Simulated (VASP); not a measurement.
A run of VASP 6.6.1:

The input INCAR:

```
SYSTEM = LaS
PREC     = Accurate       ! precision mode
ENCUT    = 600            ! plane-wave cutoff, eV
EDIFF    = 1E-7           ! SCF threshold, eV
ISMEAR   = 1              ! smearing method
SIGMA    = 0.1            ! smearing width, eV
LREAL    = .False.        ! projectors in reciprocal space
LASPH    = .True.         ! aspherical terms in the spheres
NELM     = 80             ! most SCF steps
ALGO     = Normal         ! electronic algorithm
ISIF     = 3              ! what is computed and relaxed
LWAVE    = .False.        ! write WAVECAR
LCHARG   = .False.        ! write CHGCAR
GGA      = PS             ! functional
IBRION   = 2              ! ionic algorithm
NSW      = 90             ! ionic steps
EDIFFG   = -0.005         ! ionic threshold
```

File KPOINTS:

```
regular mesh
0
Gamma
  12 12 12
  0 0 0
```

The input POSCAR:

```
LaS                                     
1.0
   -0.0000000000      2.9017858714      2.9017858714
    2.9017858714      0.0000000000      2.9017858714
    2.9017858714      2.9017858714      0.0000000000
  La              S             
     1     1
Direct
     0.0000000000000000    0.0000000000000000    0.0000000000000000
     0.5000000000000000    0.5000000000000000    0.5000000000000000
```

Potentials or basis: VASP PAW PBE potentials, release 64 (La, S).

Command:

```bash
$ cat potpaw_PBE.64/La/POTCAR potpaw_PBE.64/S/POTCAR > POTCAR
$ mpirun -np 1 vasp_std > vasp.out
```

Hardware: 1 thread of Intel(R) Xeon(R) Platinum 8488C (Sapphire Rapids) (shared host).

Task: How long does it take, and how much memory?

Result: It took 84 s on 1 thread of Intel(R) Xeon(R) Platinum 8488C (Sapphire Rapids), on a shared host, peak memory 0.25 GiB. Counts: scf iterations 16, k points 72, ion steps 1.
